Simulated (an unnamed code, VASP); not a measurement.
# In2O3 in two plane-wave programs, part 2 of 3

Aim: how closely do two programs agree when they are given the same cell, functional and k mesh?

VASP 6.6.1 and the unnamed code.

So far. Step 2 (VASP: band structure, PBE): The run ends at a pressure of 8.31 GPa, with forces up to 0.15 eV/Å.

### 3. The unnamed code: band structure, PBE

Level of this step: the unnamed code beside VASP: Kohn-Sham DFT, plane waves, PBE (unnamed code).

The unnamed code runs on its default PAW (the set named soft_2) files.

The same cell, functional, mesh and smearing now go to the unnamed code, which takes its cutoff from its data sets.

Contents of input.yaml:

```yaml
crystal:
  lattice:
    - [2.7435, 1.5839604635, 4.8366666667]
    - [-2.7435, 1.5839604635, 4.8366666667]
    - [0.0, -3.167920927, 4.8366666667]
  atoms:
    - { symbol: In, position: [0.8570255814, 0.8570255814, 0.8570255814] }
    - { symbol: In, position: [0.6429744186, 0.6429744186, 0.6429744186] }
    - { symbol: In, position: [0.1429744186, 0.1429744186, 0.1429744186] }
    - { symbol: In, position: [0.3570255814, 0.3570255814, 0.3570255814] }
    - { symbol: O, position: [0.0459967389, 0.75, 0.4540032611] }
    - { symbol: O, position: [0.75, 0.4540032611, 0.0459967389] }
    - { symbol: O, position: [0.4540032611, 0.0459967389, 0.75] }
    - { symbol: O, position: [0.9540032611, 0.25, 0.5459967389] }
    - { symbol: O, position: [0.25, 0.5459967389, 0.9540032611] }
    - { symbol: O, position: [0.5459967389, 0.9540032611, 0.25] }
hamiltonian:
  xc: pbe
  pseudopotentials: { kind: paw }
kpoints:
  mp_grid: { grid: [6, 6, 6] }
  band_path:
    path:
      - [0.0, 0.0, 0.0]
      - [0.14286, 0.0, 0.0]
      - [0.28571, 0.0, 0.0]
      - [0.5, 0.0, 0.0]
      - [0.5, 0.03402, -0.03402]
      - [0.5, 0.1361, -0.1361]
      - [0.5, 0.20414, -0.20414]
      - [0.72443, 0.5, 0.27557]
      - [0.64962, 0.5, 0.35038]
      - [0.5374, 0.5, 0.4626]
      - [0.5, 0.5, 0.5]
      - [0.35714, 0.35714, 0.35714]
      - [0.14286, 0.14286, 0.14286]
      - [0.0, 0.0, 0.0]
      - [0.10545, 0.0, -0.10545]
      - [0.2109, 0.0, -0.2109]
      - [0.36908, 0.0, -0.36908]
      - [0.61221, 0.38779, 0.0]
      - [0.55611, 0.44389, 0.0]
      - [0.5187, 0.4813, 0.0]
      - [0.5, 0.5, 0.0]
      - [0.55611, 0.55611, 0.10207]
      - [0.59351, 0.59351, 0.17012]
      - [0.63092, 0.63092, 0.23817]
      - [0.59351, 0.59351, 0.31298]
      - [0.5374, 0.5374, 0.42519]
      - [0.5, 0.5, 0.5]
      - [0.57481, 0.10545, 0.10545]
      - [0.64962, 0.2109, 0.2109]
      - [0.76183, 0.36908, 0.36908]
    npoints: 1
scf:
  occupations: { method: gaussian, width: 0.03 }
  n_extra_bands: 11
output:
  forces: true
  stress: true
  eigenvalues: true
```

Started as:

```
$ dft run input.yaml --threads 4 --pin off --max-ram 9216MiB --backend cpu --events-out ev --progress --plain --runs-dir out
```

Numbers of over 12 decimals in the logs are rounded to 6 here.

Log:

```text
scf.n_extra_bands = 11 over 44 filled bands (N_el = 88.0): the run solves 55 bands
Engine: dft, aarch64-unknown-linux-gnu
Pseudopotentials: kind: paw
Pseudopotential: In, paw, valence charge 13, recommended cutoff 420 eV (normal), In.paw
Pseudopotential: O, paw, valence charge 6, recommended cutoff 420 eV (normal), O.paw
Functional definition: PBE
  parameter kappa = 0.804
  parameter beta = 0.066725
  exchange = pbe_x(kappa = kappa, mu = beta*pi^2/3)
  correlation = pbe_c(beta = beta)
Crystal: 10 atoms, lattice volume = 126.109 Å³
Basis set: ecut = 420 eV, 2453 PW (Γ), exchange–correlation on 80×80×80 points (8 copies of the dense FFT grid, shifted against one another)
Bands: 55, of which v1, the nominal top of the filled ones, is band 44 counted from 1 (43 counted from 0)
Symmetry: 12 space group operations
Space group: R-3c (ITA 167), of the structure as read, at distance tolerance 5.0e-5 Å
k-points: 32 of 216
Non-local potential: In, projectors of the file, l = 0: 2, l = 1: 2, l = 2: 2, l = 3: 2
Non-local potential: O, projectors of the file, l = 0: 2, l = 1: 2, l = 2: 1
PAW form: soft (Blöchl's): semilocal exchange-correlation on the pseudo side does not see the compensation charge
PAW one-centre angular grid: In, 590 points (default); XC on 64 Gauss nodes
PAW one-centre angular grid: O, 110 points (default); XC on 64 Gauss nodes
Initial density: superposition of atomic densities (neutral atoms: chi_scale 0, normalization atom), corrected by the library's trained network
Initial wavefunctions: pseudopotential atomic-orbital guess
Functional: x = pbe(κ = 0.804, μ = 0.219515), c = pbe(β = 0.066725)
SCF iter   1: F=—  HF=-25796.296071 eV  |F-HF|=—  |Δ(HF+E_count)|=         —  Δρ=9.69e-4  dr2=4.36e-4  ethr=1.77e-3  ⟨swp⟩=6.2  Hψ=7294  notcnv=0  defer=11
preconditioner: auto → Resta (q_TF=auto, 2.569 Å⁻¹)  ε∞=4.5  [insulator: Δε(μ)=1.296 eV  Ē_g=16.673 eV  σ=0.030 eV  W_gap=1.00  n_scr=32 (ndim 8)  ℏωp=31.0 eV  f_vac=0.021  D(μ)=0.00/eV (n_scr^D=0)  ε∞_Penn≈4.5]
SCF iter   2: F=—  HF=-25796.296704 eV  |F-HF|=—  |Δ(HF+E_count)|=   6.33e-4  Δρ=5.24e-4  dr2=8.93e-5  ethr=4.96e-7  ⟨swp⟩=2.4  Hψ=3660  notcnv=0  defer=103
SCF iter   3: F=—  HF=-25796.297054 eV  |F-HF|=—  |Δ(HF+E_count)|=   3.50e-4  Δρ=2.18e-4  dr2=2.45e-5  ethr=1.01e-7  ⟨swp⟩=2.0  Hψ=2150  notcnv=0  defer=103
SCF iter   4: F=—  HF=-25796.297119 eV  |F-HF|=—  |Δ(HF+E_count)|=   6.50e-5  Δρ=3.20e-5  dr2=1.46e-6  ethr=2.78e-8  ⟨swp⟩=2.6  Hψ=2982  notcnv=0  defer=103
SCF iter   5: F=—  HF=-25796.297120 eV  |F-HF|=—  |Δ(HF+E_count)|=   1.11e-6  Δρ=9.46e-6  dr2=1.19e-7  ethr=1.66e-9  ⟨swp⟩=3.0  Hψ=3426  notcnv=0  defer=103
SCF iter   6: F=-25796.297120 eV  HF=-25796.297120 eV  |F-HF|=9.29e-9  |Δ(HF+E_count)|=   1.27e-7  Δρ=2.91e-6  dr2=9.99e-9  ethr=1.14e-10  ⟨swp⟩=9.1  Hψ=7544  notcnv=0
SCF 1 converged in 6 iterations: F = -25796.297120 eV  dr2 = 9.99e-9
  greatest PAW one-centre occupation: 0.990 electrons in one spin orbital (limit 2), on the In atom at site 3 (counted from 0), in its partial waves of l = 2
NSCF: frozen V_eff on 30 k-points
SCF converged after 6 iterations
Free energy (F): -25796.297120 eV
Harris-Foulkes:  -25796.297120 eV  (|F-HF|=9.29e-9)
Internal energy: -25796.297120 eV  (E = F + TS)
E sigma→0 (E₀):  -25796.297120 eV
Fermi energy:    9.649128 eV
--- Per-component energies (eV) ---
  E_band       = 41.231757
  E_kinetic    = 2036.902306
  E_local      = -5871.971709  (includes V_loc(G=0)·N_el)
  E_nonlocal   = 1775.051221
  E_hartree    = 2261.899634
  E_xc         = -1298.925851
  E_vxc        = -957.507844  (∫ρ·V_xc dr)
  E_paw        = -17593.289138  (= ΣΔE_a)
  E_vpaw       = -1465.055670  (= ΣTr[D̂ρ^β])
  E_aug_tail   = 0.014514  (compensation charges beyond the density's cutoff)
  E_ewald      = -7105.978097
  E_smearing   = -0.000000  (= −TS)
  E_closure    = -0.000000  (closes the sum)
  Σ components = -25796.297120   (vs F -25796.297120, Δ=0.00e0)
--- Forces (eV/Å), atoms counted from 1 ---
  atom   1  In    -0.00000000     0.00000000     0.15854810
  atom   2  In    -0.00000000    -0.00000000    -0.15854810
  atom   3  In     0.00000000     0.00000000    -0.15854810
  atom   4  In     0.00000000     0.00000000     0.15854810
  atom   5  O      0.02617839     0.04534231     0.00000000
  atom   6  O      0.02617839    -0.04534231     0.00000000
  atom   7  O     -0.05235679     0.00000000     0.00000000
  atom   8  O     -0.02617839    -0.04534231    -0.00000000
  atom   9  O     -0.02617839     0.04534231    -0.00000000
  atom  10  O      0.05235679    -0.00000000    -0.00000000
  max |Σ_I F_I| component: 1.85e-17 eV/Å
--- Stress (GPa, compression-positive) ---
        8.749136       0.000000       0.000000
        0.000000       8.749136       0.000000
        0.000000      -0.000000       7.915253
  P = ⅓ Tr σ = 8.4712 GPa (84.712 kbar)
--- Band table (eV; the first three rows and the last of 32) ---
  k-point 0: bands = [... 40 lower, 8.7395, 8.7395, 8.9648, 8.9648, 10.2988, 14.5587, 15.3027, 16.3195, ... 7 higher]
  k-point 1: bands = [... 40 lower, 8.7337, 8.8012, 8.8038, 8.9436, 11.1742, 14.8682, 15.1612, 16.0366, ... 7 higher]
  k-point 2: bands = [... 40 lower, 8.3834, 8.4675, 8.8616, 8.9982, 12.5998, 14.9288, 15.0474, 15.3299, ... 7 higher]
  k-point 31: bands = [... 40 lower, 8.8108, 8.8108, 8.8108, 8.8108, 13.4305, 13.4305, 16.2180, 16.2180, ... 7 higher]
```

It took 7.7 s on 4 threads of Arm Neoverse V1, shared host; peak memory 0.54 GiB; 27 s of CPU time.

In the SCF lines HF is the Harris–Foulkes energy and dr2 the Hartree energy of the density residual, in eV; the loop may stop once dr2 is under the threshold and the program's other checks hold. Hψ counts applications of the Hamiltonian.

### 4. Differences

Known differences besides the PAW data sets themselves: the cutoff is 420 eV in the unnamed code and 460 eV in VASP. Total energies have different zeros and are not compared.

Both answers:

```csv
quantity,unnamed code,VASP,difference
pressure (GPa),8.47,8.31,+0.16
gap over the path points (eV),1.298,1.292,+0.005
```

Forces (eV/Å; atoms numbered as in POSCAR):

```csv
atom,"unnamed code x, y, z","VASP x, y, z"
In1,"0.000, 0.000, 0.159","0.000, 0.000, 0.148"
In2,"0.000, 0.000, -0.159","0.000, 0.000, -0.148"
In3,"0.000, 0.000, -0.159","0.000, 0.000, -0.148"
In4,"0.000, 0.000, 0.159","0.000, 0.000, 0.148"
O5,"0.026, 0.045, 0.000","0.021, 0.036, 0.000"
O6,"0.026, -0.045, 0.000","0.021, -0.036, 0.000"
O7,"-0.052, 0.000, 0.000","-0.042, 0.000, 0.000"
O8,"-0.026, -0.045, 0.000","-0.021, -0.036, 0.000"
O9,"-0.026, 0.045, 0.000","-0.021, 0.036, 0.000"
O10,"0.052, 0.000, 0.000","0.042, 0.000, 0.000"
```

Levels at points of the path, from each program's valence-band top (eV; 4 filled, then empty):

```csv
k (reciprocal lattice),unnamed code,VASP
0.000 0.000 0.000,-0.26 -0.26 -0.04 -0.04 1.30 5.56 6.30,-0.26 -0.26 -0.04 -0.04 1.29 5.54 6.29
0.143 0.000 0.000,-0.24 -0.20 -0.16 -0.07 1.99 5.80 6.19,-0.24 -0.20 -0.17 -0.07 1.98 5.78 6.19
0.286 0.000 0.000,-0.50 -0.47 -0.16 0.00 3.19 5.99 6.11,-0.50 -0.47 -0.16 0.00 3.18 5.98 6.10
0.500 0.000 0.000,-0.73 -0.73 -0.07 -0.07 4.99 4.99 5.93,-0.73 -0.73 -0.07 -0.07 4.98 4.98 5.92
0.500 0.034 -0.034,-0.68 -0.68 -0.07 -0.07 5.00 5.00 5.93,-0.68 -0.68 -0.07 -0.07 5.00 5.00 5.92
0.500 0.136 -0.136,-0.32 -0.32 -0.12 -0.12 5.20 5.20 5.98,-0.33 -0.33 -0.12 -0.12 5.19 5.19 5.97
0.500 0.204 -0.204,-0.29 -0.29 -0.14 -0.14 5.50 5.50 5.94,-0.29 -0.29 -0.14 -0.14 5.49 5.49 5.93
0.724 0.500 0.276,-0.42 -0.42 -0.18 -0.18 5.54 5.54 6.13,-0.42 -0.42 -0.18 -0.18 5.53 5.53 6.13
0.650 0.500 0.350,-0.54 -0.54 -0.21 -0.21 5.08 5.08 6.70,-0.54 -0.54 -0.21 -0.21 5.08 5.08 6.70
0.537 0.500 0.463,-0.24 -0.24 -0.19 -0.19 4.48 4.48 7.19,-0.24 -0.24 -0.19 -0.19 4.48 4.48 7.18
```

The forces differ by 6.0 meV/Å r.m.s., which is 10.5 % of the r.m.s. force of 0.06 eV/Å (both taken over all components). Among the levels compared (up to four filled and three empty ones at each point), filled levels agree within 1 meV and empty ones within 13 meV. The unnamed code's pressure holds a Pulay correction of 0.70 GPa; VASP's holds none.

### 5. VASP: band structure, r2SCAN

The same path points are solved in both programs, so levels can be compared one by one.

Contents of INCAR:

```
SYSTEM = In2O3
PREC = Accurate
ENCUT = 460
EDIFF = 1E-06
NELM = 100
ISMEAR = 0
SIGMA = 0.03
LREAL = .FALSE.
ALGO = Normal
METAGGA = R2SCAN
LASPH = .TRUE.
NBANDS = 68
LORBIT = 11
LWAVE = .FALSE.
LCHARG = .FALSE.
KPAR = 16
```

Contents of POSCAR:

```
In2O3
1.0
    2.7435000000      1.5839604635      4.8366666667
   -2.7435000000      1.5839604635      4.8366666667
    0.0000000000     -3.1679209270      4.8366666667
In O
4 6
Direct
    0.8570255814      0.8570255814      0.8570255814
    0.6429744186      0.6429744186      0.6429744186
    0.1429744186      0.1429744186      0.1429744186
    0.3570255814      0.3570255814      0.3570255814
    0.0459967389      0.7500000000      0.4540032611
    0.7500000000      0.4540032611      0.0459967389
    0.4540032611      0.0459967389      0.7500000000
    0.9540032611      0.2500000000      0.5459967389
    0.2500000000      0.5459967389      0.9540032611
    0.5459967389      0.9540032611      0.2500000000
```

Contents of KPOINTS:

```
Automatic mesh
0
Gamma
6 6 6
0 0 0
```

Contents of KPOINTS_OPT:

```
Line mode
8
Line-mode
Reciprocal
  0.00000000   0.00000000   0.00000000 GAMMA
  0.50000000   0.00000000   0.00000000 L

  0.50000000   0.00000000   0.00000000 L
  0.50000000   0.23816651  -0.23816651 B1

  0.76183349   0.50000000   0.23816651 B
  0.50000000   0.50000000   0.50000000 Z

  0.50000000   0.50000000   0.50000000 Z
  0.00000000   0.00000000   0.00000000 GAMMA

  0.00000000   0.00000000   0.00000000 GAMMA
  0.36908326   0.00000000  -0.36908326 X

  0.63091674   0.36908326   0.00000000 Q
  0.50000000   0.50000000   0.00000000 F

  0.50000000   0.50000000   0.00000000 F
  0.63091674   0.63091674   0.23816651 P1

  0.63091674   0.63091674   0.23816651 P1
  0.50000000   0.50000000   0.50000000 Z

  0.50000000   0.00000000   0.00000000 L
  0.76183349   0.36908326   0.36908326 P
```

Potentials, in the order of the species: In_d and O (PBE family, release 64).

Started as:

```
$ mpirun -np 16 vasp_std
```

Log:

```text
[banner, memory and clock lines left out]
running   16 mpi-ranks, on    1 nodes
[...]
[... a notice as in an earlier step ...]

|                                                                             |
|               ----> ADVICE to this user running VASP <----                  |
|                                                                             |
|     You enforced a specific xc type in the INCAR file but a different       |
|     [... a line on the potential file left out ...]
|     I HOPE YOU KNOW WHAT YOU ARE DOING!                                     |
|                                                                             |

 LDA part: xc-table for (None), standard interpolation
 POSCAR, INCAR and KPOINTS ok, starting setup
[...]
entering main loop
       N       E                     dE             d eps       ncg     rms          rms(c)
DAV:   1     0.108773679441E+04    0.10877E+04   -0.36302E+04  4708   0.177E+03
DAV:   2     0.698188486580E+02   -0.10179E+04   -0.92373E+03  4448   0.515E+02
[...]
DAV:  15    -0.144463157915E+03   -0.10238E-05   -0.13530E-06  3312   0.527E-03    0.874E-03
DAV:  16    -0.144463157780E+03    0.13473E-06   -0.20930E-07  2380   0.512E-03
   1 F= -.14446316E+03 E0= -.14446316E+03  d E =-.760873E-14
 Start KPOINTS_OPT (optional k-point list driver)
k-point batch [1-32\72]
       N       E                     dE             ncg
DAV:   1     0.292469599970E+05   -0.16576E+05     4788
DAV:   2    -0.242954261156E+04   -0.31677E+05     4400
DAV:   3    -0.946282471048E+04   -0.70333E+04     4796
DAV:   4    -0.994571427149E+04   -0.48289E+03     5356
[...]
DAV:   8    -0.996088692960E+04   -0.29639E-03     6572
DAV:   9    -0.996088693952E+04   -0.99218E-05     4572
DAV:  10    -0.996088694008E+04   -0.55543E-06     3008
[...]
k-point batch [65-72\72]
       N       E                     dE             ncg
DAV:   1     0.569410627227E+05   -0.83311E+04     1184
DAV:   2     0.489862220762E+05   -0.79548E+04     1104
DAV:   3     0.471952635227E+05   -0.17910E+04     1200
DAV:   4     0.470701199104E+05   -0.12514E+03     1288
[...]
DAV:   8     0.470660917726E+05   -0.81567E-04     1616
DAV:   9     0.470660917697E+05   -0.29043E-05     1128
DAV:  10     0.470660917695E+05   -0.15999E-06      736
```

Hardware: 16 MPI ranks of Intel Xeon 6975P-C (Granite Rapids), shared host.

OUTCAR, selected parts (step 5):

```text
  Total        2.1577453      2.1577453      1.8725411      0.0000000      0.0000000      0.0000000
  in kB       27.4134729     27.4134729     23.7900430      0.0000000      0.0000000      0.0000000
  external PRESSURE =      26.2056629 kB  Pullay stress =       0.0000000 kB

 POSITION                                       TOTAL-FORCE (eV/Angst)
 -----------------------------------------------------------------------------------
      0.00000      0.00000     12.43544        -0.000000      0.000000      0.071585
      0.00000      0.00000      9.32956        -0.000000      0.000000     -0.071585
      0.00000      0.00000      2.07456        -0.000000      0.000000     -0.071585
      0.00000      0.00000      5.18044        -0.000000      0.000000      0.071585
     -1.93143     -0.17742      6.04583         0.027530      0.047683      0.000000
      0.81207      1.76138      6.04583         0.027530     -0.047683      0.000000
      1.11937     -1.58396      6.04583        -0.055060      0.000000     -0.000000
      1.93143      0.17742      8.46417        -0.027530     -0.047683      0.000000
     -0.81207     -1.76138      8.46417        -0.027530      0.047683      0.000000
     -1.11937      1.58396      8.46417         0.055060      0.000000      0.000000
 -----------------------------------------------------------------------------------
    total drift:                                0.000000     -0.000000     -0.000000

  FREE ENERGIE OF THE ION-ELECTRON SYSTEM (eV)
  ---------------------------------------------------
  free  energy   TOTEN  =      -144.4631577802 eV

  energy  without entropy=     -144.4631577802  energy(sigma->0) =     -144.46315778

[... 2 parts as in an earlier step ...]

[... 1 further part left out ...]
[key lines of the parts left out:]
E-fermi :   5.3962
```

The run ends at a pressure of 2.62 GPa, with forces up to 0.072 eV/Å.

### 6. The unnamed code: band structure, r2SCAN

The same cell, functional, mesh and smearing now go to the unnamed code, which takes its cutoff from its data sets.

input.yaml, as its differences from that of step 3:

```diff
@@ -17,3 +17,3 @@
 hamiltonian:
-  xc: pbe
+  xc: r2scan
   pseudopotentials: { kind: paw }
```

Started as:

```
$ dft run input.yaml --threads 4 --pin off --max-ram 9216MiB --backend cpu --events-out ev --progress --plain --runs-dir out
```

Log:

```text
[...]
Crystal: 10 atoms, lattice volume = 126.109 Å³
Basis set: ecut = 500 eV, 3227 PW (Γ), exchange–correlation on 180×180×180 points (64 copies of the dense FFT grid, shifted against one another)
Bands: 55, of which v1, the nominal top of the filled ones, is band 44 counted from 1 (43 counted from 0)
Symmetry: 12 space group operations
[...]
k-points: 32 of 216
[...]
k-point 0: bands = [... 40 lower, 8.3406, 8.3406, 8.5818, 8.5818, 10.4831, 14.8272, 15.6728, 16.5932, ... 7 higher]
  k-point 1: bands = [... 40 lower, 8.3448, 8.4031, 8.4192, 8.5491, 11.3053, 15.1400, 15.5238, 16.3052, ... 7 higher]
  k-point 2: bands = [... 40 lower, 7.9983, 8.0713, 8.4617, 8.6012, 12.7559, 15.2696, 15.3375, 15.5967, ... 7 higher]
  k-point 31: bands = [... 40 lower, 8.4155, 8.4155, 8.4155, 8.4155, 13.6240, 13.6240, 16.5998, 16.5998, ... 7 higher]
[key lines of the parts left out:]
SCF converged after 7 iterations
Free energy (F): -25861.459671 eV
Fermi energy:    9.542703 eV
P = ⅓ Tr σ = 2.0811 GPa (20.811 kbar)
```

Wall time 15 s (4 threads); peak memory 0.95 GiB.

### 7. Differences

What differs besides the data sets and the points named for the pairs above, as far as they apply: VASP keeps PBE cores, the unnamed code makes them for the functional; the cutoff is 500 eV in the unnamed code and 460 eV in VASP. Total energies have different zeros and are not compared.

Compared:

```csv
quantity,unnamed code,VASP,difference
pressure (GPa),2.08,2.62,-0.54
gap over the path points (eV),1.877,1.888,-0.011
```

Forces (eV/Å; atoms numbered as in POSCAR):

```csv
atom,"unnamed code x, y, z","VASP x, y, z"
In1,"0.000, 0.000, 0.049","0.000, 0.000, 0.072"
In2,"0.000, 0.000, -0.049","0.000, 0.000, -0.072"
In3,"0.000, 0.000, -0.049","0.000, 0.000, -0.072"
In4,"0.000, 0.000, 0.049","0.000, 0.000, 0.072"
O5,"0.025, 0.043, 0.000","0.028, 0.048, 0.000"
O6,"0.025, -0.043, 0.000","0.028, -0.048, 0.000"
O7,"-0.050, 0.000, 0.000","-0.055, 0.000, 0.000"
O8,"-0.025, -0.043, 0.000","-0.028, -0.048, 0.000"
O9,"-0.025, 0.043, 0.000","-0.028, 0.048, 0.000"
O10,"0.050, 0.000, 0.000","0.055, 0.000, 0.000"
```

Levels at points of the path, from each program's valence-band top (eV; 4 filled, then empty):

```csv
k (reciprocal lattice),unnamed code,VASP
0.000 0.000 0.000,-0.27 -0.27 -0.02 -0.02 1.88 6.22 7.07,-0.27 -0.27 -0.02 -0.02 1.89 6.22 7.07
0.143 0.000 0.000,-0.24 -0.19 -0.16 -0.07 2.52 6.46 6.95,-0.24 -0.19 -0.16 -0.07 2.52 6.46 6.96
0.286 0.000 0.000,-0.48 -0.47 -0.16 -0.01 3.72 6.73 6.80,-0.48 -0.47 -0.16 0.00 3.73 6.73 6.80
0.500 0.000 0.000,-0.71 -0.71 -0.07 -0.07 5.60 5.60 6.63,-0.71 -0.71 -0.07 -0.07 5.61 5.61 6.64
0.500 0.034 -0.034,-0.67 -0.67 -0.07 -0.07 5.61 5.61 6.64,-0.67 -0.67 -0.07 -0.07 5.62 5.62 6.64
0.500 0.136 -0.136,-0.32 -0.32 -0.12 -0.12 5.83 5.83 6.67,-0.33 -0.33 -0.12 -0.12 5.84 5.84 6.68
0.500 0.204 -0.204,-0.29 -0.29 -0.14 -0.14 6.16 6.16 6.60,-0.29 -0.29 -0.14 -0.14 6.17 6.17 6.61
0.724 0.500 0.276,-0.42 -0.42 -0.18 -0.18 6.18 6.18 6.80,-0.42 -0.42 -0.18 -0.18 6.20 6.20 6.81
0.650 0.500 0.350,-0.54 -0.54 -0.21 -0.21 5.70 5.70 7.42,-0.55 -0.55 -0.21 -0.21 5.71 5.71 7.43
0.537 0.500 0.463,-0.24 -0.24 -0.19 -0.19 5.07 5.07 7.96,-0.24 -0.24 -0.19 -0.19 5.08 5.08 7.97
```

The forces differ by 8.6 meV/Å r.m.s., which is 24.0 % of the r.m.s. force of 0.04 eV/Å (both taken over all components). Among the levels compared (up to four filled and three empty ones at each point), filled levels agree within 3 meV and empty ones within 12 meV. The unnamed code's pressure holds a Pulay correction of 0.08 GPa; VASP's holds none.

(Part 2 of 3 ends here.)

[Lines on the potential files, build, host, timing and source positions are cut from VASP's logs without a mark.]

[Logs are printed without paths, hosts, clocks, repeated set-up lines and the standing remarks that a program may print on its own settings, such as how far it seeks lower states.]

[Hosts, paths, dates, database ids (printed as entryN), source tags and the programs' standing remarks are cut or masked in the printed files.]
